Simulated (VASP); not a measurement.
# YBRh3 (Pm-3m) in VASP: a series of runs

YBRh3 is run at these levels: PBEsol; tasks: single point.

Everything below comes from runs of VASP 6.6.1. Logs are shortened: lines on timing, memory, paths and dates and some standing lists are left out, and cuts for length are marked.

### 1 The cell of the first run

Symmetry: Pm-3m, No. 221, cubic system. Conventional cell: a = 3.977 Å, b = 3.977 Å, c = 3.977 Å, α = 90.00°, β = 90.00°, γ = 90.00°. Within 3.7 Å of Y (site symmetry m-3m) lie 12 Rh at 2.81 Å and 8 B at 3.44 Å. B (site symmetry m-3m) has 6 Rh at 1.99 Å within 2.6 Å. Rh (site symmetry 4/mmm) has 2 B at 1.99 Å within 2.6 Å.

### 2 Single point, PBEsol (12.58 Å³/atom)

INCAR

```
SYSTEM = YBRh3
PREC     = Accurate       ! precision mode
ENCUT    = 520            ! plane-wave cutoff, eV
EDIFF    = 1E-6           ! SCF threshold, eV
ISMEAR   = 0              ! smearing method
SIGMA    = 0.1            ! smearing width, eV
LREAL    = .False.        ! projectors in reciprocal space
LASPH    = .True.         ! aspherical terms in the spheres
NELM     = 80             ! most SCF steps
ALGO     = Normal         ! electronic algorithm
ISIF     = 2              ! what is computed and relaxed
LWAVE    = .False.        ! write WAVECAR
LCHARG   = .True.         ! write CHGCAR
GGA      = PS             ! functional
LELF     = .True.         ! ELF
LVHAR    = .True.       
NBANDS   = 38             ! bands
```

KPOINTS

```
regular mesh
0
Gamma
  8 8 8
  0 0 0
```

POSCAR

```
YBRh3
1.0
    3.9765567181      0.0000000000      0.0000000000
    0.0000000000      3.9765567181      0.0000000000
    0.0000000000      0.0000000000      3.9765567181
Y B Rh
1 1 3
Direct
    0.0000000000      0.0000000000      0.0000000000
    0.5000000000      0.5000000000      0.5000000000
    0.0000000000      0.5000000000      0.5000000000
    0.5000000000      0.0000000000      0.5000000000
    0.5000000000      0.5000000000      0.0000000000
```

Potentials or basis: VASP PAW PBE potentials, release 64 (Y_sv, B, Rh_pv).

On the command line:

```console
$ cat potpaw_PBE.64/Y_sv/POTCAR potpaw_PBE.64/B/POTCAR potpaw_PBE.64/Rh_pv/POTCAR > POTCAR
$ mpirun -np 1 vasp_std > vasp.out
```

OUTCAR:

```text
SYSTEM = YBRh3
   PREC = Accurate
   ENCUT = 520
   EDIFF = 1E-6
   ISMEAR = 0
   LREAL = .False.
   LASPH = .True.
   NELM = 80
   ISIF = 2
   GGA = PS

 ion  position               nearest neighbor table
   1  0.000  0.000  0.000-   3 2.81   4 2.81   5 2.81   3 2.81   4 2.81   3 2.81   5 2.81   3 2.81
                             4 2.81   5 2.81   4 2.81   5 2.81
   2  0.500  0.500  0.500-   3 1.99   4 1.99   5 1.99   5 1.99   4 1.99   3 1.99
   3  0.000  0.500  0.500-   2 1.99   2 1.99   4 2.81   5 2.81   1 2.81   5 2.81   1 2.81   4 2.81
                             1 2.81   1 2.81   4 2.81   5 2.81   5 2.81   4 2.81
   4  0.500  0.000  0.500-   2 1.99   2 1.99   3 2.81   5 2.81   1 2.81   5 2.81   1 2.81   3 2.81
                             5 2.81   5 2.81   1 2.81   3 2.81   1 2.81   3 2.81
   5  0.500  0.500  0.000-   2 1.99   2 1.99   3 2.81   4 2.81   1 2.81   3 2.81   4 2.81   1 2.81
                             4 2.81   4 2.81   1 2.81   3 2.81   3 2.81   1 2.81

  LATTYP: Found a simple cubic cell.
 ALAT       =     3.9765567181

  Lattice vectors:

 A1 = (   3.9765567181,   0.0000000000,   0.0000000000)
 A2 = (   0.0000000000,   3.9765567181,   0.0000000000)
 A3 = (   0.0000000000,   0.0000000000,   3.9765567181)

Analysis of symmetry for initial positions (statically):
=====================================================================
 Subroutine PRICEL returns:
 Original cell was already a primitive cell.

 Routine SETGRP: Setting up the symmetry group for a
 simple cubic supercell.

 Subroutine GETGRP returns: Found 48 space group operations
 (whereof 48 operations were pure point group operations)
 out of a pool of 48 trial point group operations.

The static configuration has the point symmetry O_h .

Analysis of symmetry for dynamics (positions and initial velocities):
=====================================================================
 Subroutine PRICEL returns:
 Original cell was already a primitive cell.

 Routine SETGRP: Setting up the symmetry group for a
 simple cubic supercell.

 Subroutine GETGRP returns: Found 48 space group operations
 (whereof 48 operations were pure point group operations)
 out of a pool of 48 trial point group operations.

The dynamic configuration has the point symmetry O_h .

 Subroutine INISYM returns: Found 48 space group operations
 (whereof 48 operations are pure point group operations),
 and found     1 'primitive' translations

----------------------------------------------------------------------------------------

                                     Primitive cell

  volume of cell :      62.8813

  direct lattice vectors                    reciprocal lattice vectors
     3.976556718  0.000000000  0.000000000     0.251473843  0.000000000  0.000000000
     0.000000000  3.976556718  0.000000000     0.000000000  0.251473843  0.000000000
     0.000000000  0.000000000  3.976556718     0.000000000  0.000000000  0.251473843

  length of vectors
     3.976556718  3.976556718  3.976556718     0.251473843  0.251473843  0.251473843

  position of ions in fractional coordinates (direct lattice)
     0.000000000  0.000000000  0.000000000
     0.500000000  0.500000000  0.500000000
     0.000000000  0.500000000  0.500000000
     0.500000000  0.000000000  0.500000000
     0.500000000  0.500000000  0.000000000

  ion indices of the primitive-cell ions
   primitive index   ion index
                 1           1
                 2           2
                 3           3
                 4           4
                 5           5

----------------------------------------------------------------------------------------

 KPOINTS: regular mesh

Automatic generation of k-mesh.
 Grid dimensions read from file:
 generate k-points for:    8    8    8

 Generating k-lattice:

  Cartesian coordinates                     Fractional coordinates (reciprocal lattice)
     0.031434230  0.000000000  0.000000000     0.125000000  0.000000000  0.000000000
     0.000000000  0.031434230  0.000000000     0.000000000  0.125000000  0.000000000
     0.000000000  0.000000000  0.031434230     0.000000000  0.000000000  0.125000000

  Length of vectors
     0.031434230  0.031434230  0.031434230

  Shift w.r.t. Gamma in fractional coordinates (k-lattice)
     0.000000000  0.000000000  0.000000000

 Subroutine IBZKPT returns following result:
 ===========================================

 Found     35 irreducible k-points:

 Following reciprocal coordinates:
            Coordinates               Weight
  0.000000  0.000000  0.000000      1.000000
  0.125000  0.000000  0.000000      6.000000
  0.250000  0.000000  0.000000      6.000000
  0.375000  0.000000  0.000000      6.000000
  0.500000  0.000000  0.000000      3.000000
  0.125000  0.125000  0.000000     12.000000
[... 16 lines left out ...]
  0.375000  0.375000  0.125000     24.000000
  0.500000  0.375000  0.125000     24.000000
 [... further k-points ...]
   k-points           NKPTS =     35   k-points in BZ     NKDIM =     35   number of bands    NBANDS=     38
   number of dos      NEDOS =    301   number of ions     NIONS =      5
   total plane-waves  NPLWV =  27000
   dimension x,y,z NGX =    30 NGY =   30 NGZ =   30
   dimension x,y,z NGXF=    60 NGYF=   60 NGZF=   60
   ions per type =               1   1   3
   NGX,Y,Z   is equivalent  to a cutoff of  12.54, 12.54, 12.54 a.u.
   NGXF,Y,Z  is equivalent  to a cutoff of  25.08, 25.08, 25.08 a.u.
 SYSTEM =  YBRh3
   PREC   = accura    normal or accurate (medium, high low for compatibility)
   ISTART =      0    job   : 0-new  1-cont  2-samecut
   ICHARG =      2    charge: 1-file 2-atom 10-const
   ISPIN  =      1    spin polarized calculation?
   LNONCOLLINEAR =      F non collinear calculations
   LSORBIT =      F    spin-orbit coupling
   LASPH  =      T    aspherical Exc in radial PAW
   ENCUT  =  520.0 eV  38.22 Ry    6.18 a.u.   7.39  7.39  7.39*2*pi/ulx,y,z
   NELM   =     80;   NELMIN=  2; NELMDL= -5     # of ELM steps
   EDIFF  = 0.1E-05   stopping-criterion for ELM
   LREAL  =      F    real-space projection
   EDIFFG = 0.1E-04   stopping-criterion for IOM
   NSW    =      0    number of steps for IOM
   IBRION =     -1    ionic relax: 0-MD 1-quasi-New 2-CG
   NFREE  =      0    steps in history (QN), initial steepest desc. (CG)
   ISIF   =      2    stress and relaxation
   ISYM   =      2    0-nonsym 1-usesym 2-fastsym
   POTIM  = 0.5000    time-step for ionic-motion
   TEBEG  =    0.0;   TEEND  =   0.0 temperature during run
   PSTRESS=    0.0 pullay stress
   NELECT =      59.0000    total number of electrons
   NUPDOWN=      -1.0000    fix difference up-down
   EMIN   =  10.00;   EMAX   =-10.00  energy-range for DOS
   EFERMI =   0.00;   METHOD = LEGACY
   ISMEAR =     0;   SIGMA  =   0.10  broadening in eV -4-tet -1-fermi 0-gaus
   EFERMI_NEDOS =   21; number of points for ismear=-14 and -15
   IALGO  =     38    algorithm
   IMIX   =      4    mixing-type and parameters
     AMIX     =   0.40;   BMIX     =  1.00
     AMIX_MAG =   1.60;   BMIX_MAG =  1.00
  volume/ion in A,a.u.               =      12.58        84.87
  Fermi-wavevector in a.u.,A,eV,Ry     =   1.602698  3.028660 34.948474  2.568640
  Thomas-Fermi vector in A             =   2.699478
   LORBIT       =      0    0 simple, 1 ext, 2 COOP (PROOUT), +10 PAW based schemes
   GGA     = PS    functional components
   LHFCALC =     F    Hartree Fock is set to
   AEXX    =    0.0000 exact exchange contribution
   IVDW    =     0    specifies the selected vdW correction
   LEPSILON=     F    determine dielectric tensor
   LRPA    =     F    only Hartree local field effects (RPA)
 non-spin polarized calculation
 Gauss-broadening in eV      SIGMA  =   0.10
  energy-cutoff  :      520.00
  volume of cell :       62.88
 maximum number of plane-waves:      1743
 NGX is ok and might be reduce to    30
   NGX = 15   NGY = 15   NGZ = 15

 number of electron      58.9999961 magnetization

 Free energy of the ion-electron system (eV)
  ---------------------------------------------------
  ext. energy  EPLUGINS =         0.00000000
  ---------------------------------------------------
  free energy    TOTEN  =       -41.36300563 eV

  energy without entropy =      -41.34664199  energy(sigma->0) =      -41.35482381

 E-fermi :  10.2800     XC(G=0): -13.6727

 val. band max:       10.2779293687   @ k =   0.3750   0.3750   0.2500
 cond. band min:      10.2811313588   @ k =   0.5000   0.1250   0.0000
 fundamental gap:      0.0032019901
 Fermi energy:        10.2799832684

 k-point     1 :       0.0000    0.0000    0.0000
  band No.  band energies     occupation
      1     -36.5410      2.00000
      2     -36.5410      2.00000
      3     -36.5410      2.00000
      4     -35.9088      2.00000
      5     -35.9088      2.00000
      6     -35.9088      2.00000
[... 30 lines left out ...]
     37      17.1775      0.00000
     38      18.7628      0.00000

 k-point     2 :       0.1250    0.0000    0.0000
  band No.  band energies     occupation
      1     -36.5374      2.00000
      2     -36.5374      2.00000
      3     -36.5339      2.00000
      4     -35.9182      2.00000
      5     -35.9114      2.00000
      6     -35.9114      2.00000
[... 30 lines left out ...]
     37      17.1196      0.00000
     38      18.4929      0.00000

 k-point     3 :       0.2500    0.0000    0.0000
  band No.  band energies     occupation
      1     -36.5284      2.00000
      2     -36.5284      2.00000
      3     -36.5158      2.00000
      4     -35.9420      2.00000
      5     -35.9204      2.00000
      6     -35.9204      2.00000
[... 30 lines left out ...]
     37      16.9960      0.00000
     38      18.2719      0.00000

 k-point     4 :       0.3750    0.0000    0.0000
  band No.  band energies     occupation
      1     -36.5192      2.00000
      2     -36.5192      2.00000
      3     -36.4962      2.00000
      4     -35.9672      2.00000
      5     -35.9300      2.00000
      6     -35.9300      2.00000
[... 30 lines left out ...]
     37      16.8907      0.00000
     38      18.6350      0.00000
[... 703 lines left out ...]
      4     -36.0501      2.00000
      5     -35.9919      2.00000
      6     -35.9621      2.00000
[... 30 lines left out ...]
     37      15.8773      0.00000
     38      17.9233      0.00000

 k-point    23 :       0.3750    0.3750    0.1250
  band No.  band energies     occupation
      1     -36.6657      2.00000
      2     -36.4580      2.00000
      3     -36.3533      2.00000
      4     -36.0691      2.00000
      5     -35.9849      2.00000
      6     -35.9829      2.00000
[... 30 lines left out ...]
     37      16.3596      0.00000
     38      17.5483      0.00000

 k-point    24 :       0.5000    0.3750    0.1250
  band No.  band energies     occupation
      1     -36.6752      2.00000
      2     -36.4543      2.00000
      3     -36.3384      2.00000
      4     -36.0802      2.00000
      5     -35.9923      2.00000
      6     -35.9836      2.00000
[... 30 lines left out ...]
     37      16.4937      0.00000
     38      17.5621      0.00000

 [... further k-points ...]

------------------------ aborting loop because EDIFF is reached ----------------------------------------

  FORCE on cell =-STRESS in cart. coord.  units (eV):
  Direction    XX          YY          ZZ          XY          YZ          ZX
  --------------------------------------------------------------------------------------
  -------------------------------------------------------------------------------------
  Total       13.5203963     13.5203963     13.5203963     -0.0000000     -0.0000000      0.0000000
  in kB      344.4914594    344.4914594    344.4914594     -0.0000000     -0.0000000      0.0000000
  external PRESSURE =     344.4914594 kB  Pullay stress =       0.0000000 kB

 VOLUME and BASIS-vectors are now :
 -----------------------------------------------------------------------------
  energy-cutoff  :      520.00
  volume of cell :       62.88
      direct lattice vectors                 reciprocal lattice vectors
     3.976556718  0.000000000  0.000000000     0.251473843  0.000000000  0.000000000
     0.000000000  3.976556718  0.000000000     0.000000000  0.251473843  0.000000000
     0.000000000  0.000000000  3.976556718     0.000000000  0.000000000  0.251473843

 POSITION                                       TOTAL-FORCE (eV/Angst)
 -----------------------------------------------------------------------------------
      0.00000      0.00000      0.00000         0.000000      0.000000      0.000000
      1.98828      1.98828      1.98828         0.000000      0.000000      0.000000
      0.00000      1.98828      1.98828         0.000000      0.000000      0.000000
      1.98828      0.00000      1.98828         0.000000      0.000000      0.000000
      1.98828      1.98828      0.00000         0.000000      0.000000      0.000000
 -----------------------------------------------------------------------------------
    total drift:                                0.000000      0.000000     -0.000000

  FREE ENERGIE OF THE ION-ELECTRON SYSTEM (eV)
  ---------------------------------------------------
  free  energy   TOTEN  =       -41.3630056335 eV

  energy  without entropy=      -41.3466419907  energy(sigma->0) =      -41.35482381
```

Wall time 68 s (1 thread of Intel Xeon 6975P-C (Granite Rapids), shared host); peak memory 0.23 GiB.

Results:

```yaml
Free_energy: -41.3630 eV
Pressure: 34.4 GPa
Band_gap_on_the_k_mesh: zero (an odd number of electrons rules out a gap without spin polarisation)
```

Caveat: the cell stands under pressure; the PAW data sets were made with another functional, which shifts forces and pressure a little.

### 3 Single point, PBEsol (13.00 Å³/atom)

This run uses another cell than the first one, of 13.00 Å³/atom.

INCAR

```
PREC     = Accurate       # precision mode
ENCUT    = 520            # plane-wave cutoff, eV
EDIFF    = 1E-6           # SCF threshold, eV
ISMEAR   = 0              # smearing method
SIGMA    = 0.1            # smearing width, eV
LREAL    = F              # projectors in reciprocal space
LASPH    = T              # aspherical terms in the spheres
NELM     = 100            # most SCF steps
ALGO     = Fast           # electronic algorithm
ISIF     = 2              # what is computed and relaxed
LWAVE    = F              # write WAVECAR
LCHARG   = F              # write CHGCAR
GGA      = PS             # functional
NBANDS   = 38             # bands
```

KPOINTS

```
regular mesh
0
Gamma
  8 8 8
```

POSCAR, as its differences from that of step 2:

```diff
@@ -2,5 +2,5 @@
 1.0
-    3.9765567181      0.0000000000      0.0000000000
-    0.0000000000      3.9765567181      0.0000000000
-    0.0000000000      0.0000000000      3.9765567181
+    4.0212408707      0.0000000000      0.0000000000
+    0.0000000000      4.0212408707      0.0000000000
+    0.0000000000      0.0000000000      4.0212408707
 Y B Rh
```

Potentials or basis: VASP PAW PBE potentials, release 64 (Y_sv, B, Rh_pv).

On the command line:

```console
$ cat potpaw_PBE.64/Y_sv/POTCAR potpaw_PBE.64/B/POTCAR potpaw_PBE.64/Rh_pv/POTCAR > POTCAR
$ mpirun -np 1 vasp_std > vasp.out
```

Run time: 77 s. Hardware: 1 thread of Intel Xeon 6975P-C (Granite Rapids), shared host; peak memory 0.23 GiB.

Results (log left out):

| Property | Result |
| --- | --- |
| Free energy | -41.7504 eV |
| Pressure | 23.6 GPa |
| Band gap on the k mesh | zero (an odd number of electrons rules out a gap without spin polarisation) |

Levels at points of the mesh, in eV from the Fermi level:
| k point | band 25 | band 26 | band 27 | band 28 | band 29 | band 30 | band 31 | band 32 | band 33 | band 34 |
| --- | --- | --- | --- | --- | --- | --- | --- | --- | --- | --- |
| (0.00, 0.00, 0.00) | -1.48 | -0.83 | -0.83 | -0.83 | 0.33 | 0.36 | 0.36 | 0.36 | 4.18 | 4.18 |
| (0.50, 0.00, 0.00) | -1.67 | -1.60 | -1.36 | -1.36 | -0.90 | 0.36 | 2.01 | 2.01 | 3.52 | 3.90 |
| (0.50, 0.50, 0.00) | -2.60 | -2.60 | -1.69 | -1.38 | -1.05 | -0.79 | 1.88 | 1.88 | 3.34 | 3.34 |
| (0.50, 0.50, 0.50) | -1.52 | -1.52 | 0.15 | 0.15 | 0.15 | 1.74 | 1.74 | 1.74 | 2.54 | 2.54 |

Caveat: the cell stands under pressure; the PAW data sets were made with another functional, which shifts forces and pressure a little.
